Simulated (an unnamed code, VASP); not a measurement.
# Cross-check of NiTe2 (Melonite) between VASP and the unnamed code, part 2 of 2

One calculation is typed for both programs; each brings its own data sets. How far apart do they land? The cell is taken from a series of runs on this material, whose earlier steps may have relaxed, scaled, displaced or heated it; both programs get it as it stands.

VASP 6.6.1 and the unnamed code.

So far: The structure; VASP: relaxation of cell and atoms, BLYP with D3(BJ).

### Step 3. The unnamed code: relaxation of cell and atoms, BLYP with D3(BJ)

Level of this step: the unnamed code beside VASP: Kohn-Sham DFT, plane waves, BLYP with D3(BJ) (unnamed code).

The unnamed code runs on its default PAW (the set named soft_2) files.

The same cell, functional (in two slightly different forms), mesh and smearing now go to the unnamed code, which takes its cutoff from its data sets.

input.yaml

```yaml
crystal:
  lattice:
    - [3.835, 0.0, 0.0]
    - [-1.9175, 3.3212074235, 0.0]
    - [0.0, 0.0, 5.255]
  atoms:
    - { symbol: Ni, position: [0.0, 0.0, 0.0] }
    - { symbol: Te, position: [0.3333333333, 0.6666666667, 0.25] }
    - { symbol: Te, position: [0.6666666667, 0.3333333333, 0.75] }
kpoints:
  mp_grid: { grid: [12, 12, 8] }
hamiltonian:
  xc: blyp
  dispersion: d3bj
scf:
  occupations: { method: gaussian, width: 0.1 }
output:
  forces: true
  stress: true
  eigenvalues: true
relax:
  adjacent_minimum: "off"
  f_tol: 0.005
  max_steps: 60
  cell: { stress_tol: 0.03 }
```

Started as:

```bash
dft run input.yaml --threads 4 --pin off --max-ram 8192MiB --backend cpu --events-out ev --progress --plain --runs-dir out
```

Numbers of over 12 decimals in the logs are rounded to 6 here.

The log of the run:

```text
Engine: dft, aarch64-unknown-linux-gnu
Pseudopotentials: kind: paw
Pseudopotential: Ni, paw, valence charge 18, recommended cutoff 420 eV (normal), Ni.paw
Pseudopotential: Te, paw, valence charge 16, recommended cutoff 420 eV (normal), Te.paw
Functional definition: BLYP
  parameter beta = 0.0042
  parameter a = 0.04918
  parameter b = 0.132
  parameter c = 0.2533
  parameter d = 0.349
  exchange = b88_x(beta = beta)
  correlation = lyp_c(a = a, b = b, c = c, d = d)
Crystal: 3 atoms, lattice volume = 66.932 Å³
Basis set: ecut = 420 eV, 1289 PW (Γ), exchange–correlation on 54×54×72 points (8 copies of the dense FFT grid, shifted against one another)
Bands: 30, of which v1, the nominal top of the filled ones, is band 25 counted from 1 (24 counted from 0)
Symmetry: 12 space group operations
Space group: P-3m1 (ITA 164), of the structure as read, at distance tolerance 4.1e-5 Å
k-points: 131 of 1152
Non-local potential: Ni, projectors of the file, l = 0: 3, l = 1: 2, l = 2: 3, l = 3: 1
Non-local potential: Te, projectors of the file, l = 0: 2, l = 1: 2, l = 2: 2, l = 3: 2
PAW form: soft (Blöchl's): semilocal exchange-correlation on the pseudo side does not see the compensation charge
PAW frozen core: Ni, regenerated for the run's functional, and the local potential with it (the file was generated under x = pbe(κ = 0.804, μ = 0.219515), c = pbe(β = 0.066725))
PAW frozen core: Te, regenerated for the run's functional, and the local potential with it (the file was generated under x = pbe(κ = 0.804, μ = 0.219515), c = pbe(β = 0.066725))
PAW one-centre angular grid: Ni, 590 points (default); XC on 64 Gauss nodes
PAW one-centre angular grid: Te, 590 points (default); XC on 64 Gauss nodes
Initial density: superposition of atomic densities (neutral atoms: chi_scale 0, normalization atom), corrected by the library's trained network
Initial wavefunctions: pseudopotential atomic-orbital guess
Functional: x = b88, c = lyp
SCF iter   1: F=—  HF=-19846.351498 eV  |F-HF|=—  |Δ(HF+E_count)|=         —  Δρ=1.20e-2  dr2=8.31e-2  ethr=1.77e-3  ⟨swp⟩=6.0  Hψ=16563  notcnv=0
preconditioner: auto → LDOS  [metal: Δε(μ)=0.012 eV  Ē_g=8.455 eV  σ=0.100 eV  W_gap=0.07  n_scr=22 (ndim 8)  ℏωp=21.3 eV  f_vac=0.011  D(μ)=1.88/eV (n_scr^D=20)  β→1.0]
SCF iter   2: F=—  HF=-19846.341722 eV  |F-HF|=—  |Δ(HF+E_count)|=   9.78e-3  Δρ=9.59e-3  dr2=3.54e-2  ethr=1.66e-4  ⟨swp⟩=2.0  Hψ=6719  notcnv=0  defer=84
SCF iter   3: F=—  HF=-19846.337928 eV  |F-HF|=—  |Δ(HF+E_count)|=   3.79e-3  Δρ=6.72e-3  dr2=1.91e-2  ethr=7.07e-5  ⟨swp⟩=2.0  Hψ=7554  notcnv=0  defer=84
SCF iter   4: F=—  HF=-19846.335818 eV  |F-HF|=—  |Δ(HF+E_count)|=   2.11e-3  Δρ=2.77e-3  dr2=3.13e-3  ethr=3.83e-5  ⟨swp⟩=1.0  Hψ=3848  notcnv=0  defer=84
SCF iter   5: F=—  HF=-19846.335279 eV  |F-HF|=—  |Δ(HF+E_count)|=   5.39e-4  Δρ=4.64e-4  dr2=8.34e-5  ethr=6.27e-6  ⟨swp⟩=2.0  Hψ=4701  notcnv=0  defer=84
SCF iter   6: F=—  HF=-19846.335272 eV  |F-HF|=—  |Δ(HF+E_count)|=   6.35e-6  Δρ=1.06e-4  dr2=7.47e-6  ethr=1.67e-7  ⟨swp⟩=2.0  Hψ=6994  notcnv=0  defer=83
SCF iter   7: F=—  HF=-19846.335272 eV  |F-HF|=—  |Δ(HF+E_count)|=   4.59e-7  Δρ=2.19e-5  dr2=2.59e-7  ethr=1.49e-8  ⟨swp⟩=2.4  Hψ=6652  notcnv=0  defer=83
SCF iter   8: F=-19846.335272 eV  HF=-19846.335272 eV  |F-HF|=3.87e-8  |Δ(HF+E_count)|=   3.08e-8  Δρ=1.17e-5  dr2=6.37e-8  ethr=2.00e-10  ⟨swp⟩=8.1  Hψ=18580  notcnv=0
SCF 1 converged in 8 iterations: F = -19846.335272 eV  dr2 = 6.37e-8
  greatest PAW one-centre occupation: 1.001 electrons in one spin orbital (limit 2), on the Ni atom at site 0 (counted from 0), in its partial waves of l = 1
relax step   1: F+E_penalty+E_count = -19846.33527203 eV  Δ(F+E_penalty+E_count) = +0.000e0 eV  max|allowed force component| = 3.868e-1 eV/Å  Δτ_max = 0.0000 Å  P = +1.021 GPa  Ω = 66.932 Å³  (8 SCF iters, dr2 threshold 1.00e-7 eV, accepted)
[...]
relax step   5: F+E_penalty+E_count = -19846.35581014 eV  Δ(F+E_penalty+E_count) = -1.352e-3 eV  max|allowed force component| = 3.285e-3 eV/Å  Δτ_max = 0.0003 Å  P = +0.116 GPa  Ω = 66.334 Å³  energy of the carried Pulay correction = +1.656e-4 eV  (5 SCF iters, dr2 threshold 3.00e-7 eV, accepted)
[...]
relax step   6: F+E_penalty+E_count = -19846.35582212 eV  Δ(F+E_penalty+E_count) = -1.197e-5 eV  max|allowed force component| = 3.082e-3 eV/Å  Δτ_max = 0.0002 Å  P = -0.045 GPa  Ω = 66.456 Å³  energy of the carried Pulay correction = +1.315e-4 eV  (5 SCF iters, dr2 threshold 5.81e-8 eV, accepted)
[...]
relax step   7: F+E_penalty+E_count = -19846.35583787 eV  Δ(F+E_penalty+E_count) = -1.575e-5 eV  max|allowed force component| = 4.033e-5 eV/Å  Δτ_max = 0.0000 Å  P = -0.001 GPa  Ω = 66.419 Å³  energy of the carried Pulay correction = +1.418e-4 eV  (5 SCF iters, dr2 threshold 6.44e-9 eV, accepted)
[...]
relax step   8: F+E_penalty+E_count = -19846.35570601 eV  Δ(F+E_penalty+E_count) = +1.319e-4 eV  max|allowed force component| = 4.921e-5 eV/Å  Δτ_max = 0.0000 Å  P = -0.002 GPa  Ω = 66.419 Å³  stress off target by 3.93e-3 GPa  SCF on the basis re-selected at this cell (its energy is not comparable with the rows above)  (6 SCF iters)
basis re-selected at this cell: Δ(F+E_penalty+E_count) = +1.319e-4 eV, ΔP = -0.001 GPa vs the last step (what re-selecting the basis moved, of the pressure what is left beyond the Pulay correction that the steps carried, after the strain that the cell walked since its last selection, with what the two solves' SCF thresholds leave and, on support functions, any second-order correction that the steps lacked; it is no m [...]
SCF converged after 6 iterations
Free energy (F): -19846.355706 eV
Harris-Foulkes:  -19846.355706 eV  (|F-HF|=7.28e-12)
Internal energy: -19846.346285 eV  (E = F + TS)
E sigma→0 (E₀):  -19846.350995 eV
Entropy (-TS):   -0.009421 eV (-3.140 meV/atom)
Fermi energy:    13.227431 eV
--- Per-component energies (eV) ---
  E_band       = -769.006981
  E_kinetic    = 650.637121
  E_local      = -6800.296535  (includes V_loc(G=0)·N_el)
  E_nonlocal   = 9.323168
  E_hartree    = 3484.092078
  E_xc         = -329.519154
  E_vxc        = -312.004117  (∫ρ·V_xc dr)
  E_paw        = -11006.465252  (= ΣΔE_a)
  E_vpaw       = -1284.850794  (= ΣTr[D̂ρ^β])
  E_aug_tail   = 0.000071  (compensation charges beyond the density's cutoff)
  E_ewald      = -5850.571712
  E_disp       = -3.494714  (pairwise vdW)
  E_core_change = -0.051356  (= ΣΔE_core)
  E_smearing   = -0.009421  (= −TS)
  E_closure    = -0.000000  (closes the sum)
  Σ components = -19846.355706   (vs F -19846.355706, Δ=0.00e0)
--- Forces (eV/Å), atoms counted from 1 ---
  atom   1  Ni     0.00000000     0.00000000     0.00000000
  atom   2  Te    -0.00000000     0.00000000    -0.00004921
  atom   3  Te     0.00000000     0.00000000     0.00004921
  max |Σ_I F_I| component: 1.45e-19 eV/Å
--- Stress (GPa, compression-positive) ---
       -0.000385      -0.000000      -0.000000
       -0.000000      -0.000385      -0.000000
       -0.000000      -0.000000      -0.003929
  P = ⅓ Tr σ = -0.0016 GPa (-0.016 kbar)
--- Band table (eV; the first three rows and the last of 131) ---
  k-point 0: bands = [... 21 lower, 11.5155, 13.4847, 13.4847, 13.9643, 13.9643, 15.6372, 16.9852, 18.7428, ... 1 higher]
  k-point 1: bands = [... 21 lower, 11.5169, 13.2953, 13.2953, 14.1763, 14.1763, 15.2222, 17.0851, 18.9165, ... 1 higher]
  k-point 2: bands = [... 21 lower, 11.5172, 13.0224, 13.0224, 14.2520, 14.5097, 14.5097, 17.3977, 19.2114, ... 1 higher]
  k-point 130: bands = [... 21 lower, 10.7800, 11.2192, 11.4747, 11.4747, 15.5164, 15.5164, 20.4372, 20.4774, ... 1 higher]
--- Relaxed structure (7 steps of the walk, 6 accepted, 1 SCFs on fresh bases) ---
  F+E_penalty+E_count = -19846.35570601 eV   max|allowed force component| = 4.921e-5 eV/Å   (the final SCF, on the basis selected at the relaxed cell)
  cell:  # Å, volume = 66.4195 Å³
    - [3.859932, 0, -3.955361250004361e-18]
    - [-1.929966, 3.342799, 1.9776806250021816e-18]
    - [-5.41992786670524e-18, 0, 5.147608]
  atoms:
    - { symbol: Ni, position: [0, 0, 0.0] }
    - { symbol: Te, position: [0.333333, 0.666667, 0.258988] }
    - { symbol: Te, position: [0.666667, 0.333333, 0.741012] }
```

Elapsed: 25 s, on 4 threads of Arm Neoverse V2, shared host; peak memory 0.54 GiB.

### Step 4. Comparison

Known differences besides the potentials themselves: the data sets hold 50 valence electrons in the unnamed code (on its default PAW (the set named soft_2) files) and 22 in VASP; the cutoff is 420 eV in the unnamed code and 600 eV in VASP; the unnamed code makes its cores anew for this functional, VASP keeps those of its PBE data sets; VASP's log shows a relativistic correction to its local exchange, the unnamed code's none; the unnamed code adds a Pulay correction to the stress that steers its cell, VASP none. Total energies have different zeros and are not compared.

Compared:

```csv
quantity,unnamed code,VASP,difference
volume (Å³),66.42,66.48,-0.09 %
"edge a after relaxation, in the typed setting (Å)",3.860,3.863,-0.08 %
"edge c after relaxation, in the typed setting (Å)",5.148,5.144,+0.06 %
```

### Step 5. Results

```yaml
difference_in_volume_relaxation_of_cell_and_atoms_blyp_with_d3_bj: -0.092 %
```

The difference in volume is -0.092 % (relaxation of cell and atoms, BLYP with D3(BJ)), within the 1.2 % picked in this series as the mark of a large difference, as far as the stopping tolerances let one tell. The data sets hold unlike numbers of valence electrons (50 in the unnamed code and 22 in VASP), so part of the differences may come from the potentials. 3 further pairs of this series are not shown here. How closely two codes agree says nothing of how well the functional describes the real material.

[Lines on the potential files, build, host, timing and source positions are cut from VASP's logs without a mark.]

[Logs are printed without paths, hosts, clocks, repeated set-up lines and the standing remarks that a program may print on its own settings, such as how far it seeks lower states.]

[Hosts, paths, dates, database ids (printed as entryN), source tags and the programs' standing remarks are cut or masked in the printed files.]

[VASP runs that did not converge can be left out without a line of their own.]
